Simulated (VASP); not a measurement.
YZn5:

```
CELL_PARAMETERS angstrom
5.18500 0.00000 0.00000
-2.59250 4.49034 0.00000
0.00000 0.00000 4.38200
ATOMIC_POSITIONS crystal
Y 0.00000 0.00000 0.00000
Zn 0.66667 0.33333 0.00000
Zn 0.33333 0.66667 0.00000
Zn 0.00000 0.50000 0.50000
Zn 0.50000 0.00000 0.50000
Zn 0.50000 0.50000 0.50000
```

| Item | Value |
| --- | --- |
| Program | VASP 6.6.1 |
| Task | relaxation of cell and atoms |
| Functional | optPBE-vdW |
| Potentials or basis | VASP PAW PBE potentials, release 54 (Y_sv, Zn) |
| Cutoff | 600 eV |
| k mesh | 6 × 6 × 6 |
| Occupations | methfessel-paxton, width 0.1 eV |
| Spin | no spin polarisation |

At the start: pressure 1.8 GPa; volume 17.00 Å³/atom.

Problem. How do energy, volume and symmetry change on relaxing?

Solution. Over 5 steps the energy falls by 15.2 meV/atom and the volume is 17.35 Å³/atom (+2.0 %); space group P6/mmm (No. 191, to 0.05 Å).

Step by step:
```
step  energy change (eV)  largest force (eV/Å)  pressure (GPa)  volume (Å³)
   1              0.0000                0.0000            1.81       102.02
   2             -0.0821                0.0000           -0.50       104.83
   3             -0.0849                0.0000           -0.86       105.43
   4             -0.0850                0.0000           -0.97       105.51
   5             -0.0915                0.0000            0.01       104.10
```

Final structure:
```
Y Zn
1.0
     5.31590    0.00000    0.00000
    -2.65795    4.60371    0.00000
     0.00000    0.00000    4.25363
Y Zn
1 5
Direct
  0.00000 0.00000 0.00000
  0.66667 0.33333 0.00000
  0.33333 0.66667 0.00000
  0.00000 0.50000 0.50000
  0.50000 0.00000 0.50000
  0.50000 0.50000 0.50000
```

Caveat: the PAW data sets were made with another functional, which shifts forces and pressure a little.

Cost: the optPBE-vdW cell relaxation behind this (6 atoms in its input) needed 13 min of wall time on one MPI rank of Intel Xeon Platinum 8488C (Sapphire Rapids). The host was shared with other jobs.
